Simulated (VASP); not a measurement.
# CsO (Immm) in VASP: single point with LDA

Aim: the single point of CsO with LDA.

All numbers are computed with VASP 6.6.1; they aren't measurements. Logs are shortened: lines on timing, memory, paths and dates and some standing lists are left out, and cuts for length are marked.

### 1 The cell of the first run

It takes space group Immm (No. 71, orthorhombic). Conventional cell: a = 4.316 Å, b = 6.456 Å, c = 7.548 Å, α = 90.00°, β = 90.00°, γ = 90.00°. Within 3.9 Å of Cs (site symmetry mm2) lie 6 O at 2.94 to 3.13 Å and 6 Cs at 3.71 to 3.88 Å. O (site symmetry m2m) has 1 O at 1.50 Å within 2.0 Å.

### 2 Single point, LDA

INCAR

```
SYSTEM = CsO
  PREC = Accurate
  ENCUT = 520
  EDIFF = 1E-6
  ISMEAR = 0
  SIGMA = 0.01
  LREAL = .FALSE.
  LASPH = .TRUE.
  NELM = 100
  ALGO = Normal
  ISIF = 2
  LWAVE = .FALSE.
  LCHARG = .FALSE.
  NBANDS = 23
```

KPOINTS

```
Automatic mesh
0
G
  8 8 8
  0 0 0
```

POSCAR

```
CsO
1.0
   -2.1579541537      3.2278746093      3.7741586344
    2.1579541537     -3.2278746093      3.7741586344
    2.1579541537      3.2278746093     -3.7741586344
Cs O
2 2
Direct
    0.2541453650      0.2541453650      0.0000000000
    0.7458546350      0.7458546350      0.0000000000
    0.6159206114      0.0000000000      0.6159206114
    0.3840793886      0.0000000000      0.3840793886
```

Potentials or basis: VASP PAW LDA potentials, release 64 (Cs_sv, O).

Run with:

```sh
cat potpaw_LDA.64/Cs_sv/POTCAR potpaw_LDA.64/O/POTCAR > POTCAR
mpirun -np 1 vasp_std > vasp.out
```

OUTCAR:

```text
SYSTEM = CsO
   PREC = Accurate
   ENCUT = 520
   EDIFF = 1E-6
   ISMEAR = 0
   LREAL = .FALSE.
   LASPH = .TRUE.
   NELM = 100
   ISIF = 2

 ion  position               nearest neighbor table
   1  0.254  0.254  0.000-
   2  0.746  0.746  0.000-
   3  0.616  0.000  0.616-   4 1.50
   4  0.384  0.000  0.384-   3 1.50

  LATTYP: Found a body centered orthorhombic cell.
 ALAT       =     4.3159083074
 B/A-ratio  =     1.4958031447
 C/A-ratio  =     1.7489521860

  Lattice vectors:

 A1 = (  -2.1579541537,   3.2278746093,   3.7741586344)
 A2 = (   2.1579541537,  -3.2278746093,   3.7741586344)
 A3 = (   2.1579541537,   3.2278746093,  -3.7741586344)

Analysis of symmetry for initial positions (statically):
=====================================================================
 Subroutine PRICEL returns:
 Original cell was already a primitive cell.

 Routine SETGRP: Setting up the symmetry group for a
 body centered orthorhombic supercell.

 Subroutine GETGRP returns: Found  8 space group operations
 (whereof  8 operations were pure point group operations)
 out of a pool of  8 trial point group operations.

The static configuration has the point symmetry D_2h.

Analysis of symmetry for dynamics (positions and initial velocities):
=====================================================================
 Subroutine PRICEL returns:
 Original cell was already a primitive cell.

 Routine SETGRP: Setting up the symmetry group for a
 body centered orthorhombic supercell.

 Subroutine GETGRP returns: Found  8 space group operations
 (whereof  8 operations were pure point group operations)
 out of a pool of  8 trial point group operations.

The dynamic configuration has the point symmetry D_2h.

 Subroutine INISYM returns: Found  8 space group operations
 (whereof  8 operations are pure point group operations),
 and found     1 'primitive' translations

----------------------------------------------------------------------------------------

                                     Primitive cell

  volume of cell :     105.1572

  direct lattice vectors                    reciprocal lattice vectors
    -2.157954154  3.227874609  3.774158634     0.000000000  0.154900689  0.132479858
     2.157954154 -3.227874609  3.774158634     0.231700937  0.000000000  0.132479858
     2.157954154  3.227874609 -3.774158634     0.231700937  0.154900689  0.000000000

  length of vectors
     5.414814311  5.414814311  5.414814311     0.203826240  0.266901175  0.278710509

  position of ions in fractional coordinates (direct lattice)
     0.254145365  0.254145365  0.000000000
     0.745854635  0.745854635  0.000000000
     0.615920611  0.000000000  0.615920611
     0.384079389  0.000000000  0.384079389

  ion indices of the primitive-cell ions
   primitive index   ion index
                 1           1
                 2           2
                 3           3
                 4           4

----------------------------------------------------------------------------------------

 KPOINTS: Automatic mesh

Automatic generation of k-mesh.
 Grid dimensions read from file:
 generate k-points for:    8    8    8

 Generating k-lattice:

  Cartesian coordinates                     Fractional coordinates (reciprocal lattice)
     0.000000000  0.019362586  0.016559982     0.125000000  0.000000000  0.000000000
     0.028962617  0.000000000  0.016559982     0.000000000  0.125000000  0.000000000
     0.028962617  0.019362586  0.000000000     0.000000000  0.000000000  0.125000000

  Length of vectors
     0.025478280  0.033362647  0.034838814

  Shift w.r.t. Gamma in fractional coordinates (k-lattice)
     0.000000000  0.000000000  0.000000000

 Subroutine IBZKPT returns following result:
 ===========================================

 Found     95 irreducible k-points:

 Following reciprocal coordinates:
            Coordinates               Weight
  0.000000  0.000000  0.000000      1.000000
  0.125000  0.000000  0.000000      4.000000
  0.250000  0.000000  0.000000      4.000000
  0.375000  0.000000 -0.000000      4.000000
  0.500000  0.000000  0.000000      2.000000
  0.000000  0.125000  0.000000      4.000000
[... 16 lines left out ...]
  0.125000  0.375000  0.000000      8.000000
  0.250000  0.375000  0.000000      8.000000
 [... further k-points ...]
   k-points           NKPTS =     95   k-points in BZ     NKDIM =     95   number of bands    NBANDS=     23
   number of dos      NEDOS =    301   number of ions     NIONS =      4
   total plane-waves  NPLWV =  64000
   dimension x,y,z NGX =    40 NGY =   40 NGZ =   40
   dimension x,y,z NGXF=    80 NGYF=   80 NGZF=   80
   ions per type =               2   2
   NGX,Y,Z   is equivalent  to a cutoff of  12.28, 12.28, 12.28 a.u.
   NGXF,Y,Z  is equivalent  to a cutoff of  24.56, 24.56, 24.56 a.u.
 SYSTEM =  CsO
   PREC   = accura    normal or accurate (medium, high low for compatibility)
   ISTART =      0    job   : 0-new  1-cont  2-samecut
   ICHARG =      2    charge: 1-file 2-atom 10-const
   ISPIN  =      1    spin polarized calculation?
   LNONCOLLINEAR =      F non collinear calculations
   LSORBIT =      F    spin-orbit coupling
   LASPH  =      T    aspherical Exc in radial PAW
   ENCUT  =  520.0 eV  38.22 Ry    6.18 a.u.  10.07 10.07 10.07*2*pi/ulx,y,z
   NELM   =    100;   NELMIN=  2; NELMDL= -5     # of ELM steps
   EDIFF  = 0.1E-05   stopping-criterion for ELM
   LREAL  =      F    real-space projection
   EDIFFG = 0.1E-04   stopping-criterion for IOM
   NSW    =      0    number of steps for IOM
   IBRION =     -1    ionic relax: 0-MD 1-quasi-New 2-CG
   NFREE  =      0    steps in history (QN), initial steepest desc. (CG)
   ISIF   =      2    stress and relaxation
   ISYM   =      2    0-nonsym 1-usesym 2-fastsym
   POTIM  = 0.5000    time-step for ionic-motion
   TEBEG  =    0.0;   TEEND  =   0.0 temperature during run
   PSTRESS=    0.0 pullay stress
   NELECT =      30.0000    total number of electrons
   NUPDOWN=      -1.0000    fix difference up-down
   EMIN   =  10.00;   EMAX   =-10.00  energy-range for DOS
   EFERMI =   0.00;   METHOD = LEGACY
   ISMEAR =     0;   SIGMA  =   0.01  broadening in eV -4-tet -1-fermi 0-gaus
   EFERMI_NEDOS =   21; number of points for ismear=-14 and -15
   IALGO  =     38    algorithm
   IMIX   =      4    mixing-type and parameters
     AMIX     =   0.40;   BMIX     =  1.00
     AMIX_MAG =   1.60;   BMIX_MAG =  1.00
  volume/ion in A,a.u.               =      26.29       177.41
  Fermi-wavevector in a.u.,A,eV,Ry     =   1.077711  2.036578 15.802631  1.161461
  Thomas-Fermi vector in A             =   2.213630
   LORBIT       =      0    0 simple, 1 ext, 2 COOP (PROOUT), +10 PAW based schemes
   GGA     = CA    functional components
   LHFCALC =     F    Hartree Fock is set to
   AEXX    =    0.0000 exact exchange contribution
   IVDW    =     0    specifies the selected vdW correction
   LEPSILON=     F    determine dielectric tensor
   LRPA    =     F    only Hartree local field effects (RPA)
 non-spin polarized calculation
 Gauss-broadening in eV      SIGMA  =   0.01
  energy-cutoff  :      520.00
  volume of cell :      105.16
 maximum number of plane-waves:      2847
   NGX = 21   NGY = 21   NGZ = 21

 number of electron      30.0000004 magnetization

 Free energy of the ion-electron system (eV)
  ---------------------------------------------------
  ext. energy  EPLUGINS =         0.00000000
  ---------------------------------------------------
  free energy    TOTEN  =       -17.89733856 eV

  energy without entropy =      -17.89733856  energy(sigma->0) =      -17.89733856

 E-fermi :   2.3381     XC(G=0):  -8.8725

 val. band max:        2.2325111352   @ k =   0.0000   0.0000   0.0000
 cond. band min:       3.7547966755   @ k =   0.1250  -0.1250   0.1250
 fundamental gap:      1.5222855403
 Fermi energy:         2.3380715149

 k-point     1 :       0.0000    0.0000    0.0000
  band No.  band energies     occupation
      1     -19.9248      2.00000
      2     -19.2719      2.00000
      3     -17.8277      2.00000
      4     -11.8325      2.00000
      5      -7.1545      2.00000
      6      -6.9357      2.00000
[... 15 lines left out ...]
     22       8.3321      0.00000
     23       8.7132      0.00000

 k-point     2 :       0.1250    0.0000    0.0000
  band No.  band energies     occupation
      1     -19.9003      2.00000
      2     -19.2920      2.00000
      3     -17.8390      2.00000
      4     -11.8387      2.00000
      5      -7.0978      2.00000
      6      -6.8845      2.00000
[... 15 lines left out ...]
     22       8.3297      0.00000
     23       8.6914      0.00000

 k-point     3 :       0.2500    0.0000    0.0000
  band No.  band energies     occupation
      1     -19.8316      2.00000
      2     -19.3500      2.00000
      3     -17.8663      2.00000
      4     -11.8520      2.00000
      5      -6.9610      2.00000
      6      -6.7324      2.00000
[... 15 lines left out ...]
     22       8.3236      0.00000
     23       8.5874      0.00000

 k-point     4 :       0.3750    0.0000   -0.0000
  band No.  band energies     occupation
      1     -19.7364      2.00000
      2     -19.4347      2.00000
      3     -17.8936      2.00000
      4     -11.8632      2.00000
      5      -6.7790      2.00000
      6      -6.5338      2.00000
[... 15 lines left out ...]
     22       8.3167      0.00000
     23       8.5069      0.00000

 k-point     5 :       0.5000    0.0000    0.0000
  band No.  band energies     occupation
      1     -19.6725      2.00000
      2     -19.4944      2.00000
      3     -17.9050      2.00000
      4     -11.8672      2.00000
      5      -6.5802      2.00000
      6      -6.5296      2.00000
[... 15 lines left out ...]
     22       8.4597      0.00000
     23       8.4691      0.00000

 k-point     6 :       0.0000    0.1250    0.0000
  band No.  band energies     occupation
      1     -19.8792      2.00000
      2     -19.2838      2.00000
      3     -17.8612      2.00000
      4     -11.8364      2.00000
      5      -7.0868      2.00000
      6      -6.9718      2.00000
[... 15 lines left out ...]
     22       7.9849      0.00000
     23       8.8932      0.00000

 k-point     7 :       0.1250    0.1250    0.0000
  band No.  band energies     occupation
      1     -19.8352      2.00000
      2     -19.3192      2.00000
      3     -17.8803      2.00000
      4     -11.8503      2.00000
      5      -7.0474      2.00000
      6      -6.8318      2.00000
[... 353 lines left out ...]
     22       8.1336      0.00000
     23       8.4788      0.00000

 k-point    21 :      -0.1250    0.2500    0.0000
  band No.  band energies     occupation
      1     -19.7744      2.00000
      2     -19.3020      2.00000
      3     -17.9456      2.00000
      4     -11.8325      2.00000
      5      -7.1226      2.00000
      6      -6.9689      2.00000
[... 15 lines left out ...]
     22       8.0265      0.00000
     23       9.3107      0.00000

 k-point    22 :       0.0000    0.3750   -0.0000
  band No.  band energies     occupation
      1     -19.5970      2.00000
      2     -19.3702      2.00000
      3     -18.0598      2.00000
      4     -11.8528      2.00000
      5      -6.9163      2.00000
      6      -6.8541      2.00000
[... 15 lines left out ...]
     22       8.2726      0.00000
     23       8.9993      0.00000

 k-point    23 :       0.1250    0.3750    0.0000
  band No.  band energies     occupation
      1     -19.5458      2.00000
      2     -19.4088      2.00000
      3     -18.0794      2.00000
      4     -11.8585      2.00000
      5      -7.0325      2.00000
      6      -6.7818      2.00000
[... 15 lines left out ...]
     22       8.7199      0.00000
     23       8.8405      0.00000

 k-point    24 :       0.2500    0.3750    0.0000
  band No.  band energies     occupation
      1     -19.4932      2.00000
      2     -19.4486      2.00000
      3     -18.0986      2.00000
      4     -11.8539      2.00000
      5      -7.1739      2.00000
      6      -6.9651      2.00000
[... 15 lines left out ...]
     22       8.9859      0.00000
     23       9.1640      0.00000

 [... further k-points ...]
[... 5 lines left out ...]
  --------------------------------------------------------------------------------------
  -------------------------------------------------------------------------------------
  Total       -1.6071233     -2.0374971     -1.9221043     -0.0000000      0.0000000      0.0000000
  in kB      -24.4861651    -31.0433487    -29.2852217     -0.0000000      0.0000000      0.0000000
  external PRESSURE =     -28.2715785 kB  Pullay stress =       0.0000000 kB

 VOLUME and BASIS-vectors are now :
 -----------------------------------------------------------------------------
  energy-cutoff  :      520.00
  volume of cell :      105.16
      direct lattice vectors                 reciprocal lattice vectors
    -2.157954154  3.227874609  3.774158634     0.000000000  0.154900689  0.132479858
     2.157954154 -3.227874609  3.774158634     0.231700937  0.000000000  0.132479858
     2.157954154  3.227874609 -3.774158634     0.231700937  0.154900689  0.000000000

 POSITION                                       TOTAL-FORCE (eV/Angst)
 -----------------------------------------------------------------------------------
      0.00000      0.00000      1.91837        -0.000000     -0.000000      0.121504
      0.00000      0.00000      5.62995         0.000000     -0.000000     -0.121504
      0.00000      3.97623      0.00000         0.000000     -0.300678     -0.000000
      0.00000      2.47952      0.00000        -0.000000      0.300678     -0.000000
 -----------------------------------------------------------------------------------
    total drift:                               -0.000000     -0.000000      0.000000

  FREE ENERGIE OF THE ION-ELECTRON SYSTEM (eV)
  ---------------------------------------------------
  free  energy   TOTEN  =       -17.8973385634 eV

  energy  without entropy=      -17.8973385634  energy(sigma->0) =      -17.89733856
```

It took 4 min on 1 thread of AMD EPYC 7R43 (Zen 3), shared host; peak memory 0.27 GiB.

What came out:

```yaml
Free_energy: -17.8973 eV
Pressure: -2.8 GPa
Largest_force: 0.301 eV/Å
Band_gap_on_the_k_mesh: 1.52 eV, indirect (least direct gap 1.62 eV)
```

Forces on the atoms (eV/Å):
```
Cs   0.000  0.000  0.122
Cs   0.000  0.000 -0.122
O    0.000 -0.301  0.000
O    0.000  0.301  0.000
```

Caveat: spin-orbit coupling is left out, which moves the levels of the heavy elements.
